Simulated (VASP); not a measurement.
## MnB under changes of volume

One of the cells (8.757 Å³/atom); the others are scaled copies at fixed shape and fractional positions:

```
Mn B
1.0
     5.60003    0.00000    0.00000
     0.00000    2.99656    0.00000
     0.00000    0.00000    4.17471
Mn B
4 4
Direct
  0.82412 0.75000 0.87917
  0.67588 0.25000 0.37917
  0.32412 0.75000 0.62083
  0.17588 0.25000 0.12083
  0.96590 0.75000 0.38720
  0.53410 0.25000 0.88720
  0.46590 0.75000 0.11280
  0.03410 0.25000 0.61280
```

| Property | Result |
| --- | --- |
| Program | VASP 6.6.1 |
| Functional | PBE |
| Potentials or basis | VASP PAW PBE potentials, release 64 (Mn_pv, B) |
| Cutoff | 520 eV |
| k mesh | 5 × 9 × 7 |
| Occupations | fermi-dirac, width 0.05 eV |
| Spin | collinear spin, ferromagnetic start |
| Starting moments | [4.0, 4.0, 4.0, 4.0, 0.0, 0.0, 0.0, 0.0] μB |

```csv
volume (Å³/atom),energy over the lowest point (meV/atom),pressure (GPa),moment (μB per cell),largest force (eV/Å)
8.070,8.62,9.6,7.13,0.246
8.242,1.27,3.6,7.34,0.189
8.413,0.00,-1.8,7.53,0.141
8.757,13.50,-11.2,7.81,0.087
8.929,?,?,?,?
9.100,45.72,-19.0,8.01,0.108
```

Question: What does the run at 8.929 Å³/atom give?

Answer: Energy over the lowest point 27.49 meV/atom; pressure -15.3 GPa; moment 7.91 μB per cell; largest force 0.098 eV/Å.

Worked out: A Birch-Murnaghan fit of order 3 (a polynomial in V^(-2/3)) to the other rows has its minimum at 8.37 Å³/atom with B0 = V·E''(V) = 257 GPa and B' = 3.1 at fixed shape and positions, which overstates the stiffness. It gives 27.51 meV/atom at 8.929 Å³/atom, against the run's 27.49, and -dE/dV = -15.1 GPa, against -15.3. A parabola through the other rows of the moment, of slope 0.559 μB per Å³/atom there, gives 7.92 μB, against the run's 7.91.

Energies are extrapolated to zero smearing.

Cost: 6 timed runs behind this (PBE equation of state; inputs of 8 atoms) took 4.8 to 5.5 min of wall time each (median 5.1 min), on one MPI rank of Intel Xeon Platinum 8259CL (Skylake/Cascade Lake). Launch command: `mpirun -np 1 vasp_std > vasp.out`. The hosts were shared with other jobs.
